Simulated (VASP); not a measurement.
**PtSe2 (Sudovikovite): phonons from a supercell**

Aim: the phonon dispersion and thermal properties of PtSe2 (Sudovikovite). The start is a cell from a database of measured crystal structures.

Main program and level: VASP 6.6.1; PBEsol; plane waves and PAW (Pt, Se).

The database entry behind the starting cell has ideal inner coordinates that were not refined, so it need not match the best structure at ambient conditions.

## 1. The structure

Symmetry: P-3m1, No. 164, trigonal system. The conventional cell has a = 3.724 Å, b = 3.724 Å, c = 5.062 Å, α = 90.00°, β = 90.00°, γ = 120.00°. Nearest to Pt lie 6 Se at 2.49 Å. Nearest to Se lie 3 Pt at 2.49 Å. Farther neighbours and most contacts between anions are not listed.

## 2. Relax the host

Cell and atoms are relaxed first, so that later runs start from this functional's own cell.

Contents of INCAR:

```
SYSTEM = PtSe2
PREC = Accurate
ENCUT = 350
EDIFF = 1E-06
NELM = 120
ISMEAR = 0
SIGMA = 0.05
LREAL = .FALSE.
ALGO = Normal
GGA = PS
NBANDS = 17
LASPH = .TRUE.
LORBIT = 11
LWAVE = .FALSE.
LCHARG = .FALSE.
KPAR = 4
IBRION = 2
NSW = 40
ISIF = 3
EDIFFG = -0.02
POTIM = 0.4
```

Contents of POSCAR:

```
PtSe2
1.0
    3.7240000000      0.0000000000      0.0000000000
   -1.8620000000      3.2250786037      0.0000000000
    0.0000000000      0.0000000000      5.0620000000
Pt Se
1 2
Direct
    0.0000000000      0.0000000000      0.0000000000
    0.6666666667      0.3333333333      0.7500000000
    0.3333333333      0.6666666667      0.2500000000
```

Contents of KPOINTS:

```
Automatic mesh
0
Gamma
6 6 4
0 0 0
```

Potentials, in the order of the species: Pt and Se (PBE family, release 64).

The run is started by

```sh
$ mpirun -np 4 vasp_std
```

The program printed:

```text
[banner, memory and clock lines left out]
running    4 mpi-ranks, on    1 nodes
 distrk:  each k-point on    1 cores,    4 groups
 distr:  one band on    1 cores,    1 groups

 POSCAR found type information on POSCAR PtSe
 POSCAR found :  2 types and       3 ions
|                                                                             |
|               ----> ADVICE to this user running VASP <----                  |
|                                                                             |
|     You enforced a specific xc type in the INCAR file but a different       |
|     [... a line on the potential file left out ...]
|     I HOPE YOU KNOW WHAT YOU ARE DOING!                                     |
|                                                                             |

 LDA part: xc-table for (Slater+PW92), standard interpolation
 POSCAR, INCAR and KPOINTS ok, starting setup
 FFT: planning ... GRIDC
 FFT: planning ... GRID_SOFT
 FFT: planning ... GRID
 WAVECAR not read
 entering main loop
       N       E                     dE             d eps       ncg     rms          rms(c)
DAV:   1     0.826294535391E+02    0.82629E+02   -0.80730E+03   856   0.817E+02
DAV:   2    -0.134276387285E+02   -0.96057E+02   -0.93891E+02  1034   0.187E+02
DAV:   3    -0.167318932956E+02   -0.33043E+01   -0.32891E+01   966   0.356E+01
DAV:   4    -0.167527968733E+02   -0.20904E-01   -0.20898E-01  1057   0.312E+00
DAV:   5    -0.167530385725E+02   -0.24170E-03   -0.24170E-03   992   0.311E-01    0.133E+01
DAV:   6    -0.161282863169E+02    0.62475E+00   -0.48466E+00   842   0.198E+01    0.790E+00
DAV:   7    -0.159134599764E+02    0.21483E+00   -0.91132E-01   843   0.936E+00    0.392E+00
DAV:   8    -0.158865093898E+02    0.26951E-01   -0.57436E-02   866   0.175E+00    0.856E-01
DAV:   9    -0.158841902930E+02    0.23191E-02   -0.64179E-03   961   0.745E-01    0.216E-01
DAV:  10    -0.158842566151E+02   -0.66322E-04   -0.86222E-04   956   0.214E-01    0.470E-02
DAV:  11    -0.158842397232E+02    0.16892E-04   -0.10965E-04   954   0.101E-01    0.189E-02
DAV:  12    -0.158842392391E+02    0.48407E-06   -0.11927E-05   902   0.259E-02    0.556E-03
DAV:  13    -0.158842394031E+02   -0.16397E-06   -0.62505E-07   640   0.553E-03
   1 F= -.15884239E+02 E0= -.15882904E+02  d E =-.158842E+02
 curvature:   0.00 expect dE= 0.000E+00 dE for cont linesearch  0.000E+00
 trial: gam= 0.00000 g(F)=  0.873E-02 g(S)=  0.261E-01 ort = 0.000E+00 (trialstep = 0.100E+01)
 search vector abs. value=  0.349E-01
 bond charge predicted
       N       E                     dE             d eps       ncg     rms          rms(c)
DAV:   1    -0.160157584485E+02   -0.13152E+00   -0.28590E+00   851   0.133E+01    0.232E+00
DAV:   2    -0.159178300413E+02    0.97928E-01   -0.57748E-01   847   0.745E+00    0.173E+00
DAV:   3    -0.158881321349E+02    0.29698E-01   -0.66191E-02   857   0.252E+00    0.723E-01
DAV:   4    -0.158823562810E+02    0.57759E-02   -0.25690E-02   848   0.938E-01    0.238E-01
DAV:   5    -0.158824203253E+02   -0.64044E-04   -0.53543E-04   884   0.155E-01    0.135E-01
DAV:   6    -0.158824265342E+02   -0.62089E-05   -0.11880E-04  1027   0.792E-02    0.100E-02
DAV:   7    -0.158824269932E+02   -0.45902E-06   -0.43922E-06   937   0.149E-02
   2 F= -.15882427E+02 E0= -.15881001E+02  d E =0.181241E-02
[... from here on, the cycles between the ionic steps are left out ...]
   3 F= -.15892272E+02 E0= -.15890860E+02  d E =-.803238E-02
   4 F= -.15894097E+02 E0= -.15892661E+02  d E =-.182567E-02
   5 F= -.15899675E+02 E0= -.15898532E+02  d E =-.740319E-02
   6 F= -.15907844E+02 E0= -.15907012E+02  d E =-.155718E-01
   7 F= -.15895115E+02 E0= -.15894341E+02  d E =-.284359E-02
   8 F= -.15908846E+02 E0= -.15907999E+02  d E =-.165741E-01
   9 F= -.15908913E+02 E0= -.15908063E+02  d E =-.166411E-01
  10 F= -.15908572E+02 E0= -.15907718E+02  d E =0.340546E-03
  11 F= -.15908969E+02 E0= -.15908117E+02  d E =-.561028E-04
  12 F= -.15908980E+02 E0= -.15908126E+02  d E =-.112659E-04
 trial-energy change:   -0.000011  1 .order    0.000005   -0.000171    0.000182
 step:   1.4350(harm=  1.2555)  dis= 0.00109  next Energy=   -15.909019 (dE=-0.503E-04)
 bond charge predicted
       N       E                     dE             d eps       ncg     rms          rms(c)
DAV:   1    -0.159091859714E+02   -0.20551E-03   -0.61373E-03   849   0.532E-01    0.665E-02
DAV:   2    -0.159090546267E+02    0.13134E-03   -0.59693E-04   838   0.227E-01    0.420E-02
DAV:   3    -0.159090285480E+02    0.26079E-04   -0.76502E-05   919   0.808E-02    0.172E-02
DAV:   4    -0.159090207638E+02    0.77843E-05   -0.27133E-05   897   0.309E-02    0.597E-03
DAV:   5    -0.159090205016E+02    0.26219E-06   -0.13873E-06   569   0.883E-03
  13 F= -.15909021E+02 E0= -.15908166E+02  d E =-.515363E-04
 curvature:  -0.88 expect dE=-0.169E-05 dE for cont linesearch -0.813E-07
 trial: gam= 0.00000 g(F)=  0.327E-06 g(S)=  0.159E-05 ort =-0.295E-05 (trialstep = 0.236E+01)
 search vector abs. value=  0.192E-05
 reached required accuracy - stopping structural energy minimisation
```

Elapsed: 30 s, on 4 MPI ranks of AMD EPYC 7R43, shared host; peak memory 0.5 GiB; 1.9 min of CPU time.

Lines that name or quote the potential files are left out of all logs, and their timing lines are given in words.

From OUTCAR (step 2):

```text
ion  position               nearest neighbor table
   1  0.000  0.000  0.000-   2 2.49   3 2.49   2 2.49   3 2.49   2 2.49   3 2.49
   2  0.667  0.333  0.750-   1 2.49   1 2.49   1 2.49
   3  0.333  0.667  0.250-   1 2.49   1 2.49   1 2.49

  LATTYP: Found a hexagonal cell.
 ALAT       =     3.7240000000
 C/A-ratio  =     1.3592910849

 Subroutine GETGRP returns: Found 12 space group operations
 (whereof 12 operations were pure point group operations)

The static configuration has the point symmetry D_3d.

 Found     24 irreducible k-points:

   k-points           NKPTS =     24   k-points in BZ     NKDIM =     24   number of bands    NBANDS=     17

   dimension x,y,z NGX =    24 NGY =   24 NGZ =   32
   dimension x,y,z NGXF=    48 NGYF=   48 NGZF=   64

   ENCUT  =  350.0 eV  25.72 Ry    5.07 a.u.   5.68  5.68  7.72*2*pi/ulx,y,z

   NELECT =      22.0000    total number of electrons

 k-points in reciprocal lattice and weights: Automatic mesh
   0.00000000  0.00000000  0.00000000       0.007
   0.16666667  0.00000000  0.00000000       0.042
   0.33333333 -0.00000000  0.00000000       0.042
   0.50000000 -0.00000000  0.00000000       0.021
   0.16666667  0.16666667  0.00000000       0.042
   0.33333333  0.16666667  0.00000000       0.083
   0.33333333  0.33333333  0.00000000       0.014
   0.00000000  0.00000000  0.25000000       0.014
   0.16666667  0.00000000  0.25000000       0.042
[...]
0.33333333  0.16666667  0.50000000       0.083
   0.33333333  0.33333333  0.50000000       0.014

 average (electrostatic) potential at core
       1 -68.1945       2 -52.5012       3 -52.5012

 E-fermi :   6.5873

 k-point     1 :       0.0000    0.0000    0.0000
  band No.  band energies     occupation
    ...
      6       2.7524      2.00000
      7       2.7524      2.00000
      8       4.1137      2.00000
      9       5.5809      2.00000
     10       5.5809      2.00000
     11       7.3356      0.00000
     12       7.7774      0.00000
     13       7.7774      0.00000
     14       9.8635      0.00000
     15      10.6694      0.00000
    ...

 k-point     2 :       0.1667    0.0000    0.0000
  band No.  band energies     occupation
    ...
      7       2.5667      2.00000
      8       3.5060      2.00000
      9       4.8107      2.00000
     10       5.1552      2.00000
     11       6.0180      2.00000
     12       8.0940      0.00000
     13       8.1863      0.00000
     14      11.2889      0.00000
     15      12.0075      0.00000
     16      13.3956      0.00000
    ...

 k-point     3 :       0.3333   -0.0000    0.0000
  band No.  band energies     occupation
    ...
      7       2.4570      2.00000
      8       3.0088      2.00000
      9       4.0936      2.00000
     10       4.1472      2.00000
     11       4.5723      2.00000
     12       7.6863      0.00000
     13       8.7676      0.00000
     14      11.3694      0.00000
     15      13.0335      0.00000
     16      14.0054      0.00000
    ...

  Total        0.0075089      0.0075089      0.0033007      0.0000000     -0.0000000      0.0000000
  in kB        0.2025391      0.2025391      0.0890300      0.0000000     -0.0000000      0.0000000
  external PRESSURE =       0.1647027 kB  Pullay stress =       0.0000000 kB

  energy-cutoff  :      350.00
  volume of cell :       59.40
      direct lattice vectors                 reciprocal lattice vectors
     3.754638310 -0.000000000 -0.000000000     0.266337239  0.153769876  0.000000000
    -1.877319155  3.251612159  0.000000000     0.000000000  0.307539753  0.000000000
    -0.000000000 -0.000000000  4.865330564     0.000000000 -0.000000000  0.205535880

 POSITION                                       TOTAL-FORCE (eV/Angst)
 -----------------------------------------------------------------------------------
      0.00000      0.00000      0.00000         0.000000     -0.000000     -0.000000
      1.87732      1.08387      3.59153         0.000000      0.000000     -0.002059
     -0.00000      2.16774      1.27380        -0.000000     -0.000000      0.002059
 -----------------------------------------------------------------------------------
    total drift:                               -0.000000      0.000000     -0.000000

  FREE ENERGIE OF THE ION-ELECTRON SYSTEM (eV)
  ---------------------------------------------------
  free  energy   TOTEN  =       -15.9090205016 eV

  energy  without entropy=      -15.9073124664  energy(sigma->0) =      -15.90816648

 reached required accuracy - stopping structural energy minimisation

 total charge
# of ion       s       p       d       tot
------------------------------------------
    1        0.675   0.686   8.039   9.400
    2        1.489   2.206   0.072   3.767
    3        1.489   2.206   0.072   3.767
--------------------------------------------------
tot          3.654   5.098   8.183  16.934

[... 3 further parts left out ...]
```

CONTCAR:

```
PtSe2
   1.00000000000000
     3.7546383104141938   -0.0000000000000000   -0.0000000000000000
    -1.8773191552070969    3.2516121588478906    0.0000000000000002
    -0.0000000000000000   -0.0000000000000000    4.8653305636204269
  Pt              Se
     1     2
Direct
     0.0000000000000000    0.0000000000000000    0.0000000000000000
     0.6666666667000030    0.3333333332999970    0.7381884464839497
     0.3333333332999970    0.6666666667000030    0.2618115535160506
```

The k-mesh is coarse for a metal. The PAW data sets were made with PBE, which is usual practice but a small mismatch for other functionals. The run keeps the 12 symmetry operations of its start, so it cannot find a distortion of lower symmetry.

Relaxation path:

| step | energy less that of the first step (eV) | largest force (eV/Å) | pressure (GPa) | volume (Å³) |
| --- | --- | --- | --- | --- |
| 1 | 0.0000 | 0.3362 | 2.06 | 60.80 |
| 2 | 0.0018 | 0.1354 | -2.80 | 62.65 |
| 3 | -0.0080 | 0.1062 | -0.33 | 61.66 |
| 4 | -0.0099 | 0.1073 | -0.35 | 61.49 |
| 5 | -0.0154 | 0.1025 | -0.32 | 60.96 |
| 6 | -0.0236 | 0.0226 | -0.15 | 59.90 |
| 7 | -0.0109 | 0.2216 | 0.76 | 57.77 |
| 8 | -0.0246 | 0.0020 | 0.07 | 59.50 |
| 9 | -0.0247 | 0.0109 | 0.11 | 59.38 |
| 10 | -0.0243 | 0.0479 | -0.54 | 59.59 |
| 11 | -0.0247 | 0.0211 | -0.07 | 59.44 |
| 12 | -0.0247 | 0.0198 | 0.13 | 59.37 |
| 13 | -0.0248 | 0.0021 | 0.02 | 59.40 |

| conventional cell, symmetrised | before | after | change |
| --- | --- | --- | --- |
| a (Å) | 3.724 | 3.755 | +0.8 % |
| b (Å) | 3.724 | 3.755 | +0.8 % |
| c (Å) | 5.062 | 4.865 | -3.9 % |
| volume (Å³/atom) | 20.27 | 19.80 | -2.3 % |

The atoms that moved most (Å, as changes of fractional coordinates times the final cell):

| atom | dx | dy | dz | length |
| --- | --- | --- | --- | --- |
| Se2 | 0.000 | 0.000 | -0.057 | 0.057 |
| Se3 | 0.000 | 0.000 | 0.057 | 0.057 |

Final coordinates:

```xyz
3
Lattice="3.7546 0.0000 0.0000 -1.8773 3.2516 0.0000 0.0000 0.0000 4.8653" Properties=species:S:1:pos:R:3 pbc="T T T"
Pt    0.0000    0.0000    0.0000
Se    1.8773    1.0839    3.5915
Se    0.0000    2.1677    1.2738
```

Numbers from this step:

| Quantity | Value |
| --- | --- |
| electronic cycles | 90 |
| electrons | 22 |
| free energy (TOTEN) | -15.91 eV |
| energy at zero smearing | -15.91 eV |
| Fermi energy | 6.587 eV |
| pressure | 0.01647 GPa |
| metallic | yes |

The run ended after 13 ionic steps, 0.025 eV below its first step, once forces and stress met EDIFFG = -0.02.

(Part 1 of 3 ends here.)

[Lines on the potential files, build, host, timing and source positions are cut from VASP's logs without a mark.]

[Logs are printed without paths, hosts, clocks, repeated set-up lines and the standing remarks that a program may print on its own settings, such as how far it seeks lower states.]

[Hosts, paths, dates, database ids (printed as entryN), source tags and the programs' standing remarks are cut or masked in the printed files.]

[Runs that stopped without an error message from VASP are left out.]
